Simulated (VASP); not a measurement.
# Na2MoO4 (Fd-3m) in VASP: relaxation of the atoms with PBEsol

Aim: the relaxation of the atoms of Na2MoO4 with PBEsol.

Program: VASP 6.6.1. These are calculated values, not measurements. Logs are shortened: lines on timing, memory, paths and dates and some standing lists are left out, and cuts for length are marked.

## 1. The cell of the first run

Symmetry: Fd-3m, No. 227, cubic system. Conventional cell: a = 9.086 Å, b = 9.086 Å, c = 9.086 Å, α = 90.00°, β = 90.00°, γ = 90.00°. Na (site symmetry -3m) has 6 O at 2.39 Å and 6 Na at 3.21 Å within 3.3 Å. Within 2.4 Å of Mo (site symmetry -43m) lie 4 O at 1.77 Å. O (site symmetry 3m) has 1 Mo at 1.77 Å and 3 Na at 2.39 Å within 2.4 Å.

## 2. Relaxation of the atoms, PBEsol

INCAR reads:

```
SYSTEM = Na2MoO4
ALGO = Normal
EDIFF = 1E-7
EDIFFG = -0.01
ENCUT = 520
GGA = PS
IBRION = 2
ISIF = 2
ISMEAR = 0
KPAR = 4
LASPH = .TRUE.
LCHARG = .FALSE.
LREAL = .FALSE.
LWAVE = .FALSE.
NELM = 100
NSW = 90
PREC = Accurate
SIGMA = 0.01
```

KPOINTS reads:

```
k-points
0
G
  5 5 5
  0 0 0
```

POSCAR reads:

```
Na2MoO4
1.0
    0.0000000000      4.5428651918      4.5428651918
    4.5428651918      0.0000000000      4.5428651918
    4.5428651918      4.5428651918      0.0000000000
Na Mo O
4 2 8
Direct
    0.1250000000      0.1250000000      0.1250000000
    0.6250000000      0.1250000000      0.1250000000
    0.1250000000      0.1250000000      0.6250000000
    0.1250000000      0.6250000000      0.1250000000
    0.5000000000      0.5000000000      0.5000000000
    0.7500000000      0.7500000000      0.7500000000
    0.8627575885      0.8627575885      0.8627575885
    0.8382727655      0.3872424115      0.3872424115
    0.3872424115      0.3872424115      0.8382727655
    0.3872424115      0.8382727655      0.3872424115
    0.8627575885      0.8627575885      0.4117272345
    0.8627575885      0.4117272345      0.8627575885
    0.3872424115      0.3872424115      0.3872424115
    0.4117272345      0.8627575885      0.8627575885
```

Potentials or basis: VASP PAW PBE potentials, release 64 (Na_pv, Mo_sv, O).

Run with:

```bash
cat potpaw_PBE.64/Na_pv/POTCAR potpaw_PBE.64/Mo_sv/POTCAR potpaw_PBE.64/O/POTCAR > POTCAR
mpirun -np 4 vasp_std > vasp.out
```

OUTCAR:

```text
SYSTEM = Na2MoO4
   EDIFF = 1E-7
   EDIFFG = -0.01
   ENCUT = 520
   GGA = PS
   IBRION = 2
   ISIF = 2
   ISMEAR = 0
   LASPH = .TRUE.
   LREAL = .FALSE.
   NELM = 100
   NSW = 90
   PREC = Accurate

 ion  position               nearest neighbor table
   1  0.125  0.125  0.125-
   2  0.625  0.125  0.125-
   3  0.125  0.125  0.625-
   4  0.125  0.625  0.125-
   5  0.500  0.500  0.500-   8 1.77   9 1.77  10 1.77  13 1.77
   6  0.750  0.750  0.750-  11 1.77  12 1.77  14 1.77   7 1.77
   7  0.863  0.863  0.863-   6 1.77
   8  0.838  0.387  0.387-   5 1.77
   9  0.387  0.387  0.838-   5 1.77
  10  0.387  0.838  0.387-   5 1.77
  11  0.863  0.863  0.412-   6 1.77
  12  0.863  0.412  0.863-   6 1.77
  13  0.387  0.387  0.387-   5 1.77
  14  0.412  0.863  0.863-   6 1.77

  LATTYP: Found a face centered cubic cell.
 ALAT       =     9.0857303836

  Lattice vectors:

 A1 = (   0.0000000000,   4.5428651918,   4.5428651918)
 A2 = (   4.5428651918,   0.0000000000,   4.5428651918)
 A3 = (   4.5428651918,   4.5428651918,   0.0000000000)

Analysis of symmetry for initial positions (statically):
=====================================================================
 Subroutine PRICEL returns:
 Original cell was already a primitive cell.

 Routine SETGRP: Setting up the symmetry group for a
 face centered cubic supercell.

 Subroutine GETGRP returns: Found 48 space group operations
 (whereof 24 operations were pure point group operations)
 out of a pool of 48 trial point group operations.

The static configuration has the point symmetry T_d .
 The point group associated with its full space group is O_h .

Analysis of symmetry for dynamics (positions and initial velocities):
=====================================================================
 Subroutine PRICEL returns:
 Original cell was already a primitive cell.

 Routine SETGRP: Setting up the symmetry group for a
 face centered cubic supercell.

 Subroutine GETGRP returns: Found 48 space group operations
 (whereof 24 operations were pure point group operations)
 out of a pool of 48 trial point group operations.

The dynamic configuration has the point symmetry T_d .
 The point group associated with its full space group is O_h .

 Subroutine INISYM returns: Found 48 space group operations
 (whereof 24 operations are pure point group operations),
 and found     1 'primitive' translations

----------------------------------------------------------------------------------------

                                     Primitive cell

  volume of cell :     187.5079

  direct lattice vectors                    reciprocal lattice vectors
     0.000000000  4.542865192  4.542865192    -0.110062698  0.110062698  0.110062698
     4.542865192  0.000000000  4.542865192     0.110062698 -0.110062698  0.110062698
     4.542865192  4.542865192  0.000000000     0.110062698  0.110062698 -0.110062698

  length of vectors
     6.424581566  6.424581566  6.424581566     0.190634185  0.190634185  0.190634185

  position of ions in fractional coordinates (direct lattice)
     0.125000000  0.125000000  0.125000000
     0.625000000  0.125000000  0.125000000
     0.125000000  0.125000000  0.625000000
     0.125000000  0.625000000  0.125000000
     0.500000000  0.500000000  0.500000000
     0.750000000  0.750000000  0.750000000
     0.862757589  0.862757589  0.862757589
     0.838272766  0.387242411  0.387242411
     0.387242411  0.387242411  0.838272766
     0.387242411  0.838272766  0.387242411
     0.862757589  0.862757589  0.411727234
     0.862757589  0.411727234  0.862757589
     0.387242411  0.387242411  0.387242411
     0.411727234  0.862757589  0.862757589

  ion indices of the primitive-cell ions
   primitive index   ion index
                 1           1
                 2           2
                 3           3
                 4           4
                 5           5
                 6           6
                 7           7
                 8           8
                 9           9
                10          10
                11          11
                12          12
                13          13
                14          14

----------------------------------------------------------------------------------------

 KPOINTS: k-points

Automatic generation of k-mesh.
 Grid dimensions read from file:
 generate k-points for:    5    5    5

 Generating k-lattice:

  Cartesian coordinates                     Fractional coordinates (reciprocal lattice)
    -0.022012540  0.022012540  0.022012540     0.200000000  0.000000000  0.000000000
     0.022012540 -0.022012540  0.022012540     0.000000000  0.200000000  0.000000000
     0.022012540  0.022012540 -0.022012540     0.000000000  0.000000000  0.200000000

  Length of vectors
     0.038126837  0.038126837  0.038126837

  Shift w.r.t. Gamma in fractional coordinates (k-lattice)
     0.000000000  0.000000000  0.000000000

 Subroutine IBZKPT returns following result:
 ===========================================

 Found     10 irreducible k-points:

 Following reciprocal coordinates:
            Coordinates               Weight
  0.000000  0.000000  0.000000      1.000000
  0.200000  0.000000  0.000000      8.000000
  0.400000  0.000000  0.000000      8.000000
  0.200000  0.200000  0.000000      6.000000
  0.400000  0.200000  0.000000     24.000000
 -0.400000  0.200000  0.000000     24.000000
 -0.200000  0.200000  0.000000     12.000000
  0.400000  0.400000  0.000000      6.000000
 -0.400000  0.400000  0.000000     12.000000
 -0.400000  0.400000  0.200000     24.000000
   k-points           NKPTS =     10   k-points in BZ     NKDIM =     10   number of bands    NBANDS=     62
   number of dos      NEDOS =    301   number of ions     NIONS =     14
   total plane-waves  NPLWV = 110592
   dimension x,y,z NGX =    48 NGY =   48 NGZ =   48
   dimension x,y,z NGXF=    96 NGYF=   96 NGZF=   96
   ions per type =               4   2   8
   NGX,Y,Z   is equivalent  to a cutoff of  12.42, 12.42, 12.42 a.u.
   NGXF,Y,Z  is equivalent  to a cutoff of  24.84, 24.84, 24.84 a.u.
 SYSTEM =  Na2MoO4
   PREC   = accura    normal or accurate (medium, high low for compatibility)
   ISTART =      0    job   : 0-new  1-cont  2-samecut
   ICHARG =      2    charge: 1-file 2-atom 10-const
   ISPIN  =      1    spin polarized calculation?
   LNONCOLLINEAR =      F non collinear calculations
   LSORBIT =      F    spin-orbit coupling
   LASPH  =      T    aspherical Exc in radial PAW
   ENCUT  =  520.0 eV  38.22 Ry    6.18 a.u.  11.95 11.95 11.95*2*pi/ulx,y,z
   NELM   =    100;   NELMIN=  2; NELMDL= -5     # of ELM steps
   EDIFF  = 0.1E-06   stopping-criterion for ELM
   LREAL  =      F    real-space projection
   EDIFFG = -.1E-01   stopping-criterion for IOM
   NSW    =     90    number of steps for IOM
   IBRION =      2    ionic relax: 0-MD 1-quasi-New 2-CG
   NFREE  =      1    steps in history (QN), initial steepest desc. (CG)
   ISIF   =      2    stress and relaxation
   ISYM   =      2    0-nonsym 1-usesym 2-fastsym
   POTIM  = 0.5000    time-step for ionic-motion
   TEBEG  =    0.0;   TEEND  =   0.0 temperature during run
   PSTRESS=    0.0 pullay stress
   NELECT =     104.0000    total number of electrons
   NUPDOWN=      -1.0000    fix difference up-down
   EMIN   =  10.00;   EMAX   =-10.00  energy-range for DOS
   EFERMI =   0.00;   METHOD = LEGACY
   ISMEAR =     0;   SIGMA  =   0.01  broadening in eV -4-tet -1-fermi 0-gaus
   EFERMI_NEDOS =   21; number of points for ismear=-14 and -15
   IALGO  =     38    algorithm
   IMIX   =      4    mixing-type and parameters
     AMIX     =   0.40;   BMIX     =  1.00
     AMIX_MAG =   1.60;   BMIX_MAG =  1.00
  volume/ion in A,a.u.               =      13.39        90.38
  Fermi-wavevector in a.u.,A,eV,Ry     =   1.345074  2.541821 24.615979  1.809223
  Thomas-Fermi vector in A             =   2.473016
   LORBIT       =      0    0 simple, 1 ext, 2 COOP (PROOUT), +10 PAW based schemes
   GGA     = PS    functional components
   LHFCALC =     F    Hartree Fock is set to
   AEXX    =    0.0000 exact exchange contribution
   IVDW    =     0    specifies the selected vdW correction
   LEPSILON=     F    determine dielectric tensor
   LRPA    =     F    only Hartree local field effects (RPA)
 conjugate gradient relaxation of ions
 non-spin polarized calculation
 Gauss-broadening in eV      SIGMA  =   0.01
  energy-cutoff  :      520.00
  volume of cell :      187.51
 maximum number of plane-waves:      5058
   NGX = 23   NGY = 23   NGZ = 23

--------------------------------------- Ionic step        1  -------------------------------------------

 number of electron     103.9999961 magnetization

 Free energy of the ion-electron system (eV)
  ---------------------------------------------------
  ext. energy  EPLUGINS =         0.00000000
  ---------------------------------------------------
  free energy    TOTEN  =       -99.90011495 eV

  energy without entropy =      -99.90011495  energy(sigma->0) =      -99.90011495

------------------------ aborting loop because EDIFF is reached ----------------------------------------

  FORCE on cell =-STRESS in cart. coord.  units (eV):
  Direction    XX          YY          ZZ          XY          YZ          ZX
  --------------------------------------------------------------------------------------
  -------------------------------------------------------------------------------------
  Total        0.4207126      0.4207126      0.4207126     -0.0000000      0.0000000     -0.0000000
  in kB        3.5948153      3.5948153      3.5948153     -0.0000000      0.0000000     -0.0000000
  external PRESSURE =       3.5948153 kB  Pullay stress =       0.0000000 kB

 VOLUME and BASIS-vectors are now :
 -----------------------------------------------------------------------------
  energy-cutoff  :      520.00
  volume of cell :      187.51
      direct lattice vectors                 reciprocal lattice vectors
     0.000000000  4.542865192  4.542865192    -0.110062698  0.110062698  0.110062698
     4.542865192  0.000000000  4.542865192     0.110062698 -0.110062698  0.110062698
     4.542865192  4.542865192  0.000000000     0.110062698  0.110062698 -0.110062698
[... 54 lines left out ...]
      3.40715      1.13572      3.40715        -0.000000     -0.000000     -0.000000
      4.54287      4.54287      4.54287         0.000000     -0.000000     -0.000000
      6.81430      6.81430      6.81430        -0.000000     -0.000000     -0.000000
      7.84122      7.84122      7.84122        -0.062938     -0.062938     -0.062938
      3.51594      5.56979      5.56979         0.062938     -0.062938     -0.062938
      5.56979      5.56979      3.51594        -0.062938     -0.062938      0.062938
      5.56979      3.51594      5.56979        -0.062938      0.062938     -0.062938
      5.78737      5.78737      7.84122         0.062938      0.062938     -0.062938
      5.78737      7.84122      5.78737         0.062938     -0.062938      0.062938
      3.51594      3.51594      3.51594         0.062938      0.062938      0.062938
      7.84122      5.78737      5.78737        -0.062938      0.062938      0.062938
 -----------------------------------------------------------------------------------
    total drift:                                0.000000      0.000000     -0.000000

  FREE ENERGIE OF THE ION-ELECTRON SYSTEM (eV)
  ---------------------------------------------------
  free  energy   TOTEN  =       -99.8997319157 eV

  energy  without entropy=      -99.8997319157  energy(sigma->0) =      -99.89973192

--------------------------------------- Ionic step        3  -------------------------------------------

 number of electron     103.9999964 magnetization

 Free energy of the ion-electron system (eV)
  ---------------------------------------------------
  ext. energy  EPLUGINS =         0.00000000
  ---------------------------------------------------
  free energy    TOTEN  =       -99.90076567 eV

  energy without entropy =      -99.90076567  energy(sigma->0) =      -99.90076567

 E-fermi :   0.8498     XC(G=0):  -9.8430

 val. band max:        0.6428156187   @ k =   0.0000   0.0000   0.0000
 cond. band min:       5.0751213207   @ k =   0.2000   0.2000   0.0000
 fundamental gap:      4.4323057020
 Fermi energy:         0.8497761320

 k-point     1 :       0.0000    0.0000    0.0000
  band No.  band energies     occupation
      1     -59.5401      2.00000
      2     -59.5388      2.00000
      3     -33.9098      2.00000
      4     -33.9098      2.00000
      5     -33.9098      2.00000
      6     -33.9019      2.00000
[... 662 lines left out ...]
 -----------------------------------------------------------------------------------
      1.13572      1.13572      1.13572        -0.000000     -0.000000     -0.000000
      1.13572      3.40715      3.40715        -0.000000     -0.000000     -0.000000
      3.40715      3.40715      1.13572        -0.000000     -0.000000     -0.000000
      3.40715      1.13572      3.40715        -0.000000     -0.000000     -0.000000
      4.54287      4.54287      4.54287        -0.000000     -0.000000     -0.000000
      6.81430      6.81430      6.81430        -0.000000     -0.000000     -0.000000
      7.83986      7.83986      7.83986         0.000227      0.000227      0.000227
      3.51730      5.56843      5.56843        -0.000227      0.000227      0.000227
      5.56843      5.56843      3.51730         0.000227      0.000227     -0.000227
      5.56843      3.51730      5.56843         0.000227     -0.000227      0.000227
      5.78874      5.78874      7.83986        -0.000227     -0.000227      0.000227
      5.78874      7.83986      5.78874        -0.000227      0.000227     -0.000227
      3.51730      3.51730      3.51730        -0.000227     -0.000227     -0.000227
      7.83986      5.78874      5.78874         0.000227     -0.000227     -0.000227
 -----------------------------------------------------------------------------------
    total drift:                               -0.000000     -0.000000     -0.000000

  FREE ENERGIE OF THE ION-ELECTRON SYSTEM (eV)
  ---------------------------------------------------
  free  energy   TOTEN  =       -99.9007656659 eV

  energy  without entropy=      -99.9007656659  energy(sigma->0) =      -99.90076567

 reached required accuracy - stopping structural energy minimisation
```

Wall time 2.6 min (4 MPI ranks of AMD EPYC 7R13 (Zen 3), shared host); peak memory 0.37 GiB.

What came out:

* Free energy: -99.9008 eV
* Energy gained by relaxing: 0.0 meV/atom
* Ionic steps: 3
* Pressure after relaxing: 0.1 GPa
* Band gap on the k mesh: 4.43 eV (least direct gap 4.45 eV)

The path:
```tsv
step	energy change (eV)	largest force (eV/Å)	pressure (GPa)
1	0.0000	0.0876	0.36
2	0.0004	0.1090	-0.31
3	-0.0007	0.0004	0.06
```

Final structure:
```
Na Mo O
1.0
     0.00000    4.54287    4.54287
     4.54287    0.00000    4.54287
     4.54287    4.54287    0.00000
Na Mo O
4 2 8
Direct
  0.12500 0.12500 0.12500
  0.62500 0.12500 0.12500
  0.12500 0.12500 0.62500
  0.12500 0.62500 0.12500
  0.50000 0.50000 0.50000
  0.75000 0.75000 0.75000
  0.86288 0.86288 0.86288
  0.83863 0.38712 0.38712
  0.38712 0.38712 0.83863
  0.38712 0.83863 0.38712
  0.86288 0.86288 0.41137
  0.86288 0.41137 0.86288
  0.38712 0.38712 0.38712
  0.41137 0.86288 0.86288
```

Levels at points of the mesh, in eV from the valence-band top:
```tsv
k point	band 50	band 51	band 52	band 53	band 54	band 55
(0.00, 0.00, 0.00)	0.00	0.00	0.00	4.45	4.45	4.74
```

Caveat: the PAW data sets were made with another functional, which shifts forces and pressure a little; an odd mesh through Γ misses points on the zone boundary, where band edges can lie.
